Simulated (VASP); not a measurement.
# Hf7GeO15 (a cell with a defect) in VASP: further runs

Runs on Hf7GeO15 (a cell with a defect). Level: LDA. Tasks: single point.

Everything below comes from runs of VASP 6.6.1. Logs are shortened: lines on timing, memory, paths and dates and some standing lists are left out, and cuts for length are marked.

## Step 1: The cell of the first run

The cell holds a defect, 23 atoms: a = 7.471 Å, b = 6.784 Å, c = 7.336 Å, α = 63.75°, β = 65.72°, γ = 61.72°.

## Step 2: Single point, LDA

INCAR reads:

```
  PREC = Accurate
  ENCUT = 520
  EDIFF = 1E-6
  ISMEAR = -1
  SIGMA = 0.01
  LREAL = False
  LASPH = True
  NELM = 120
  ALGO = Normal
  ISIF = 2
  LWAVE = False
  LCHARG = False
  NBANDS = 104
  GGA_COMPAT = False
```

KPOINTS reads:

```
Automatic mesh
0
Gamma
  1 1 1
  0.25 0.25 0.25
```

POSCAR reads:

```
Hf7GeO15
1.0
   -0.8929106200      5.2124939800      5.2775973300
    4.2687115500      0.0000000000      5.2725637200
    5.1616221700      5.2124939800     -0.0050336100
Hf Ge O
7 1 15
Direct
    0.4437358000      0.2682978800      0.0116684000
    0.9430035200      0.7822226700      0.5209954400
    0.0112463900      0.7787981600      0.9513210300
    0.5043680400      0.2717907500      0.4472791000
    0.0827656600      0.2044100600      0.4852976000
    0.5456549100      0.7462485800      0.9745214900
    0.9809390900      0.2265645700      0.0560262600
    0.5632483600      0.6570999100      0.5106451700
    0.1233157200      0.8441953500      0.6144560000
    0.6330123100      0.3342297400      0.1150191600
    0.1022947400      0.4167111600      0.1430794600
    0.6251791000      0.9357367700      0.6469622200
    0.3530674700      0.6591823500      0.9114906700
    0.8687776200      0.1694602300      0.3896672700
    0.3975681400      0.0708834200      0.3737512400
    0.8883209800      0.5804772500      0.8649792500
    0.2982705700      0.0471388500      0.0292476200
    0.0145810900      0.1379737900      0.8038341700
    0.5248159300      0.6190905000      0.2984555900
    0.1759789800      0.4557414100      0.4808678700
    0.6937743500      0.9635391800      0.9777015800
    0.4816050300      0.3834547500      0.6872319800
    0.9593399700      0.8727931600      0.2080073200
```

Potentials or basis: VASP PAW LDA potentials, release 64 (Hf_pv, Ge_d, O).

Command:

```console
$ cat potpaw_LDA.64/Hf_pv/POTCAR potpaw_LDA.64/Ge_d/POTCAR potpaw_LDA.64/O/POTCAR > POTCAR
$ mpirun -np 1 vasp_std > vasp.out
```

OUTCAR:

```text
PREC = Accurate
   ENCUT = 520
   EDIFF = 1E-6
   ISMEAR = -1
   LREAL = False
   LASPH = True
   NELM = 120
   ISIF = 2

 ion  position               nearest neighbor table
   1  0.444  0.268  0.012-  21 2.06  22 2.09  10 2.13  17 2.17  11 2.20  13 2.24  15 2.35   6 3.37
                             5 3.41   4 3.42   3 3.44   7 3.47   6 3.54
   2  0.943  0.782  0.521-   9 2.00  23 2.06  12 2.07  20 2.13  14 2.23  16 2.24   8 3.36   5 3.36
                             3 3.39   4 3.41   7 3.42   6 3.43   5 3.65
   3  0.011  0.779  0.951-  21 2.06  23 2.08  11 2.15   9 2.16  18 2.19  13 2.21  16 2.34   7 3.34
                             2 3.39   5 3.40   1 3.44   6 3.52   7 3.58
   4  0.504  0.272  0.447-  12 2.08  20 2.12  22 2.12  10 2.14  19 2.17  15 2.20  14 2.37   8 3.09
                             5 3.28   2 3.41   1 3.42   7 3.51   6 3.56
   5  0.083  0.204  0.485-  15 2.02  18 2.06   9 2.11  20 2.11  14 2.13  11 2.26   4 3.28   2 3.36
                             3 3.40   1 3.41   7 3.46   2 3.65
   6  0.546  0.746  0.975-  13 2.06  17 2.07  19 2.10  12 2.14  16 2.20  21 2.24  10 2.36   1 3.37
                             2 3.43   7 3.50   3 3.52   1 3.54   4 3.56
   7  0.981  0.227  0.056-  17 2.06  18 2.07  16 2.11  14 2.15  23 2.21  10 2.24  11 2.28   3 3.34
                             2 3.42   5 3.46   1 3.47   6 3.50   4 3.51   3 3.58
   8  0.563  0.657  0.511-  19 1.83  22 1.95  15 2.38   4 3.09   2 3.36
   9  0.123  0.844  0.614-   2 2.00   5 2.11   3 2.16
  10  0.633  0.334  0.115-   1 2.13   4 2.14   7 2.24   6 2.36
  11  0.102  0.417  0.143-   3 2.15   1 2.20   5 2.26   7 2.28
  12  0.625  0.936  0.647-   2 2.07   4 2.08   6 2.14
  13  0.353  0.659  0.911-   6 2.06   3 2.21   1 2.24
  14  0.869  0.169  0.390-   5 2.13   7 2.15   2 2.23   4 2.37
  15  0.398  0.071  0.374-   5 2.02   4 2.20   1 2.35   8 2.38
  16  0.888  0.580  0.865-   7 2.11   6 2.20   2 2.24   3 2.34
  17  0.298  0.047  0.029-   7 2.06   6 2.07   1 2.17
  18  0.015  0.138  0.804-   5 2.06   7 2.07   3 2.19
  19  0.525  0.619  0.298-   8 1.83   6 2.10   4 2.17
  20  0.176  0.456  0.481-   5 2.11   4 2.12   2 2.13
  21  0.694  0.964  0.978-   1 2.06   3 2.06   6 2.24
  22  0.482  0.383  0.687-   8 1.95   1 2.09   4 2.12
  23  0.959  0.873  0.208-   2 2.06   3 2.08   7 2.21

  LATTYP: Found a base centered monoclinic cell.
 ALAT       =    10.3232492488
 B/A-ratio  =     1.0098552993
 C/A-ratio  =     0.6571515129
 COS(beta)  =    -0.6284796796

  Lattice vectors:

 A1 = (  -5.1616221700,   5.2124939800,   0.0050336100)
 A2 = (  -5.1616221700,  -5.2124939800,   0.0050336100)
 A3 = (   4.2687115500,   0.0000000000,   5.2725637200)

Analysis of symmetry for initial positions (statically):
=====================================================================
 Subroutine PRICEL returns:
 Original cell was already a primitive cell.

 Routine SETGRP: Setting up the symmetry group for a
 base centered monoclinic supercell.

 Subroutine GETGRP returns: Found  1 space group operations
 (whereof  1 operations were pure point group operations)
 out of a pool of  4 trial point group operations.

The static configuration has the point symmetry C_1 .

Analysis of symmetry for dynamics (positions and initial velocities):
=====================================================================
 Subroutine PRICEL returns:
 Original cell was already a primitive cell.

 Routine SETGRP: Setting up the symmetry group for a
 base centered monoclinic supercell.

 Subroutine GETGRP returns: Found  1 space group operations
 (whereof  1 operations were pure point group operations)
 out of a pool of  4 trial point group operations.

The dynamic configuration has the point symmetry C_1 .

 Subroutine INISYM returns: Found  1 space group operations
 (whereof  1 operations are pure point group operations),
 and found     1 'primitive' translations

----------------------------------------------------------------------------------------

                                     Primitive cell

  volume of cell :     283.9399

  direct lattice vectors                    reciprocal lattice vectors
    -0.892910620  5.212493980  5.277597330    -0.096792351  0.095923372  0.078363895
     4.268711550  0.000000000  5.272563720     0.096977163 -0.095923372  0.111147536
     5.161622170  5.212493980 -0.005033610     0.096792351  0.095923372 -0.078363895

  length of vectors
     7.471306207  6.783938862  7.335697803     0.157197177  0.175953511  0.157197177

  position of ions in fractional coordinates (direct lattice)
     0.443735800  0.268297880  0.011668400
     0.943003520  0.782222670  0.520995440
     0.011246390  0.778798160  0.951321030
     0.504368040  0.271790750  0.447279100
     0.082765660  0.204410060  0.485297600
     0.545654910  0.746248580  0.974521490
[... 15 lines left out ...]
     0.481605030  0.383454750  0.687231980
     0.959339970  0.872793160  0.208007320

  ion indices of the primitive-cell ions
   primitive index   ion index
                 1           1
                 2           2
                 3           3
                 4           4
                 5           5
                 6           6
[... 15 lines left out ...]
                22          22
                23          23

----------------------------------------------------------------------------------------

 KPOINTS: Automatic mesh

Automatic generation of k-mesh.
 Grid dimensions read from file:
 generate k-points for:    1    1    1

 Generating k-lattice:

  Cartesian coordinates                     Fractional coordinates (reciprocal lattice)
    -0.096792351  0.095923372  0.078363895     1.000000000  0.000000000  0.000000000
     0.096977163 -0.095923372  0.111147536     0.000000000  1.000000000 -0.000000000
     0.096792351  0.095923372 -0.078363895     0.000000000 -0.000000000  1.000000000

  Length of vectors
     0.157197177  0.175953511  0.157197177

  Shift w.r.t. Gamma in fractional coordinates (k-lattice)
     0.250000000  0.250000000  0.250000000

 Subroutine IBZKPT returns following result:
 ===========================================

 Found      2 irreducible k-points:

 Following reciprocal coordinates:
            Coordinates               Weight
  0.250000  0.250000  0.250000      2.000000
 -0.000000 -0.250000 -0.000000      2.000000
   k-points           NKPTS =      2   k-points in BZ     NKDIM =      2   number of bands    NBANDS=    104
   number of dos      NEDOS =    301   number of ions     NIONS =     23
   total plane-waves  NPLWV = 156800
   dimension x,y,z NGX =    56 NGY =   50 NGZ =   56
   dimension x,y,z NGXF=   112 NGYF=  100 NGZF=  112
   ions per type =               7   1  15
   NGX,Y,Z   is equivalent  to a cutoff of  12.46, 12.25, 12.69 a.u.
   NGXF,Y,Z  is equivalent  to a cutoff of  24.92, 24.51, 25.38 a.u.
 SYSTEM =  unknown system
   PREC   = accura    normal or accurate (medium, high low for compatibility)
   ISTART =      0    job   : 0-new  1-cont  2-samecut
   ICHARG =      2    charge: 1-file 2-atom 10-const
   ISPIN  =      1    spin polarized calculation?
   LNONCOLLINEAR =      F non collinear calculations
   LSORBIT =      F    spin-orbit coupling
   LASPH  =      T    aspherical Exc in radial PAW
   ENCUT  =  520.0 eV  38.22 Ry    6.18 a.u.  13.89 12.61 13.64*2*pi/ulx,y,z
   NELM   =    120;   NELMIN=  2; NELMDL= -5     # of ELM steps
   EDIFF  = 0.1E-05   stopping-criterion for ELM
   LREAL  =      F    real-space projection
[... 7 lines left out ...]
   TEBEG  =    0.0;   TEEND  =   0.0 temperature during run
   PSTRESS=    0.0 pullay stress
   NELECT =     174.0000    total number of electrons
   NUPDOWN=      -1.0000    fix difference up-down
   EMIN   =  10.00;   EMAX   =-10.00  energy-range for DOS
   EFERMI =   0.00;   METHOD = LEGACY
   ISMEAR =    -1;   SIGMA  =   0.01  broadening in eV -4-tet -1-fermi 0-gaus
   EFERMI_NEDOS =   21; number of points for ismear=-14 and -15
   IALGO  =     38    algorithm
   IMIX   =      4    mixing-type and parameters
     AMIX     =   0.40;   BMIX     =  1.00
     AMIX_MAG =   1.60;   BMIX_MAG =  1.00
  volume/ion in A,a.u.               =      12.35        83.31
  Fermi-wavevector in a.u.,A,eV,Ry     =   1.390537  2.627733 26.308121  1.933592
  Thomas-Fermi vector in A             =   2.514462
   LORBIT       =      0    0 simple, 1 ext, 2 COOP (PROOUT), +10 PAW based schemes
   GGA     = CA    functional components
   LHFCALC =     F    Hartree Fock is set to
   AEXX    =    0.0000 exact exchange contribution
   IVDW    =     0    specifies the selected vdW correction
   LEPSILON=     F    determine dielectric tensor
   LRPA    =     F    only Hartree local field effects (RPA)
 non-spin polarized calculation
  energy-cutoff  :      520.00
  volume of cell :      283.94
 maximum number of plane-waves:      7636
 NGX is ok and might be reduce to    56
   NGX = 27   NGY = 25   NGZ = 27

 number of electron     174.0000001 magnetization

 Free energy of the ion-electron system (eV)
  ---------------------------------------------------
  ext. energy  EPLUGINS =         0.00000000
  ---------------------------------------------------
  free energy    TOTEN  =      -242.64606858 eV

  energy without entropy =     -242.64606858  energy(sigma->0) =     -242.64606858

 E-fermi :   3.1057     XC(G=0): -11.5734

 val. band max:        2.8609709587   @ k =   0.2500   0.2500   0.2500
 cond. band min:       5.4649781218   @ k =   0.2500   0.2500   0.2500
 fundamental gap:      2.6040071631
 Fermi energy:         3.1057171601

 k-point     1 :       0.2500    0.2500    0.2500
  band No.  band energies     occupation
      1     -27.0443      2.00000
      2     -26.9862      2.00000
      3     -26.9399      2.00000
      4     -26.9016      2.00000
      5     -26.8906      2.00000
      6     -26.8848      2.00000
[... 91 lines left out ...]
     98       8.0752      0.00000
     99       8.2389      0.00000

 k-point     2 :      -0.0000   -0.2500   -0.0000
  band No.  band energies     occupation
      1     -27.0532      2.00000
      2     -26.9890      2.00000
      3     -26.9407      2.00000
      4     -26.9066      2.00000
      5     -26.8872      2.00000
      6     -26.8764      2.00000
[... 91 lines left out ...]
     98       8.0518      0.00000
     99       8.1734      0.00000
 [bands above 99 left out]

------------------------ aborting loop because EDIFF is reached ----------------------------------------

  FORCE on cell =-STRESS in cart. coord.  units (eV):
  Direction    XX          YY          ZZ          XY          YZ          ZX
  --------------------------------------------------------------------------------------
  -------------------------------------------------------------------------------------
  Total      -23.9475300    -29.2715342    -23.4332963      1.4529878      2.2902864      1.6659189
  in kB     -135.1278747   -165.1694433   -132.2262263      8.1987223     12.9233173      9.4002211
  external PRESSURE =    -144.1745148 kB  Pullay stress =       0.0000000 kB

 VOLUME and BASIS-vectors are now :
 -----------------------------------------------------------------------------
  energy-cutoff  :      520.00
  volume of cell :      283.94
      direct lattice vectors                 reciprocal lattice vectors
    -0.892910620  5.212493980  5.277597330    -0.096792351  0.095923372  0.078363895
     4.268711550  0.000000000  5.272563720     0.096977163 -0.095923372  0.111147536
     5.161622170  5.212493980 -0.005033610     0.096792351  0.095923372 -0.078363895

 POSITION                                       TOTAL-FORCE (eV/Angst)
 -----------------------------------------------------------------------------------
      0.80930      2.37379      3.75642        -0.116363     -0.008880      0.065186
      5.18625      7.63109      9.09849         0.072323      0.089740      0.283631
      8.22478      5.01738      4.16083         0.120749     -0.035247      0.157948
      3.01853      4.96045      4.09263        -0.137921     -0.020853      0.180944
      3.30359      2.96103      1.51213        -0.363030      0.470293     -0.041925
      7.72841      7.92391      6.80948         0.072024      0.179473      0.127022
[... 15 lines left out ...]
      4.75406      6.09256      4.56005        -0.088984     -0.046150     -0.125605
      3.94275      6.08479      9.66382         0.016042      0.028698      0.081630
 -----------------------------------------------------------------------------------
    total drift:                                0.000644     -0.000465     -0.000452

  FREE ENERGIE OF THE ION-ELECTRON SYSTEM (eV)
  ---------------------------------------------------
  free  energy   TOTEN  =      -242.6460685795 eV

  energy  without entropy=     -242.6460685795  energy(sigma->0) =     -242.64606858
```

Wall time 2.7 min (1 thread of Intel Xeon 8481C, shared host); peak memory 0.32 GiB.

Results:

```
Free energy            : -242.6461 eV
Pressure               : -14.4 GPa
Largest force          : 0.707 eV/Å
Band gap on the k mesh : 2.60 eV
```

Forces in eV/Å, atoms in the order of the input:
```
Hf  -0.116 -0.009  0.065
Hf   0.072  0.090  0.284
Hf   0.121 -0.035  0.158
Hf  -0.138 -0.021  0.181
Hf  -0.363  0.470 -0.042
Hf   0.072  0.179  0.127
Hf  -0.037 -0.015 -0.127
Ge  -0.002 -0.271 -0.275
O    0.421 -0.350 -0.223
O    0.119  0.013 -0.127
O   -0.249 -0.033  0.081
O   -0.095  0.074  0.100
O    0.108  0.271 -0.088
O   -0.271  0.075  0.022
O    0.538 -0.382  0.254
O    0.188 -0.024  0.063
O    0.021  0.046  0.145
O   -0.196  0.123 -0.070
O   -0.125 -0.057 -0.217
O   -0.008 -0.001 -0.143
O    0.014 -0.125 -0.124
O   -0.089 -0.046 -0.126
O    0.016  0.029  0.082
```

Caveat: the k points lie up to 0.55 Å⁻¹ apart; spin-orbit coupling is left out, which moves the levels of the heavy elements.

## Step 3: Single point, LDA

INCAR reads:

```
SYSTEM = Hf7GeO15
  ALGO = Normal
  EDIFF = 1E-6
  ENCUT = 520
  GGA_COMPAT = .False.
  ISIF = 2
  ISMEAR = -1
  LASPH = .True.
  LCHARG = .False.
  LREAL = .False.
  LWAVE = .False.
  NBANDS = 104
  NELM = 120
  PREC = Accurate
  SIGMA = 0.01
```

KPOINTS is that of step 2.

POSCAR reads:

```
Hf7GeO15
1.0
   -0.8929106200      5.2124939800      5.2775973300
    4.2687115500      0.0000000000      5.2725637200
    5.1616221700      5.2124939800     -0.0050336100
Hf Ge O
7 1 15
Direct
    0.4411551500      0.2597386700      0.0164407700
    0.9615387500      0.7622611100      0.5069287200
    0.0093703500      0.7792299900      0.9520155100
    0.5136285200      0.3035986600      0.4204511300
    0.0687961600      0.2202653300      0.4915639000
    0.5618513200      0.7248113700      0.9804917900
    0.9879752800      0.2240485600      0.0550137800
    0.4795294800      0.6944617300      0.5658952000
    0.1060069900      0.8645432400      0.6181109400
    0.6515725600      0.3333658700      0.0917815200
    0.0957697300      0.4113042200      0.1527236200
    0.7456031200      0.6203010800      0.6124050100
    0.3489575900      0.6497597400      0.9206125200
    0.8487154500      0.1658538500      0.4018582200
    0.3906708600      0.1186695400      0.3587981700
    0.8994353500      0.5869336100      0.8779544200
    0.3031103900      0.0326946800      0.0341154700
    0.0328935100      0.1370371100      0.8026119200
    0.5287124200      0.6229205100      0.2853054700
    0.1879925300      0.4676413900      0.4757794000
    0.6928559700      0.9638673100      0.9608429300
    0.4769271200      0.3605508500      0.6923222100
    0.9534614500      0.8810772000      0.2025875700
```

Potentials or basis: VASP PAW LDA potentials, release 64 (Hf_pv, Ge_d, O).

Command:

```console
$ cat potpaw_LDA.64/Hf_pv/POTCAR potpaw_LDA.64/Ge_d/POTCAR potpaw_LDA.64/O/POTCAR > POTCAR
$ mpirun -np 1 vasp_std > vasp.out
```

Run time: 1.7 min. Hardware: 1 thread of Intel Xeon 8481C, shared host; peak memory 0.32 GiB.

The run converged. Its results:

```yaml
Free_energy: -240.6196 eV
Pressure: -9.8 GPa
Largest_force: 0.564 eV/Å
Band_gap_on_the_k_mesh: 1.57 eV
```

Forces on the atoms (eV/Å):
```
Hf  -0.070 -0.011  0.100
Hf  -0.313  0.157 -0.007
Hf  -0.036 -0.051  0.123
Hf   0.094 -0.397  0.390
Hf  -0.208  0.404  0.028
Hf   0.196  0.447 -0.166
Hf  -0.014 -0.060 -0.187
Ge  -0.062  0.178 -0.126
O    0.301 -0.210 -0.043
O    0.159  0.031  0.012
O   -0.273  0.008  0.065
O   -0.003  0.097  0.427
O    0.081  0.131 -0.174
O   -0.200 -0.089 -0.027
O    0.386 -0.308  0.147
O    0.230  0.027 -0.083
O    0.054  0.022  0.180
O   -0.024  0.018 -0.068
O   -0.267 -0.156 -0.419
O    0.102 -0.164 -0.035
O    0.022 -0.089 -0.169
O   -0.106 -0.118 -0.100
O   -0.048  0.133  0.129
```

Stress tensor (GPa, compression positive):
```
-10.42  -2.52  -1.25
 -2.52  -7.06  -1.57
 -1.25  -1.57 -12.05
```

Levels at points of the mesh, in eV from the valence-band top:
```
           k point  band 84  band 85  band 86  band 87  band 88  band 89  band 90  band 91
(0.25, 0.25, 0.25)    -2.27    -2.25    -1.98    -0.01     1.57     2.34     2.56     2.76
```

Caveat: the k points lie up to 0.55 Å⁻¹ apart; spin-orbit coupling is left out, which moves the levels of the heavy elements.
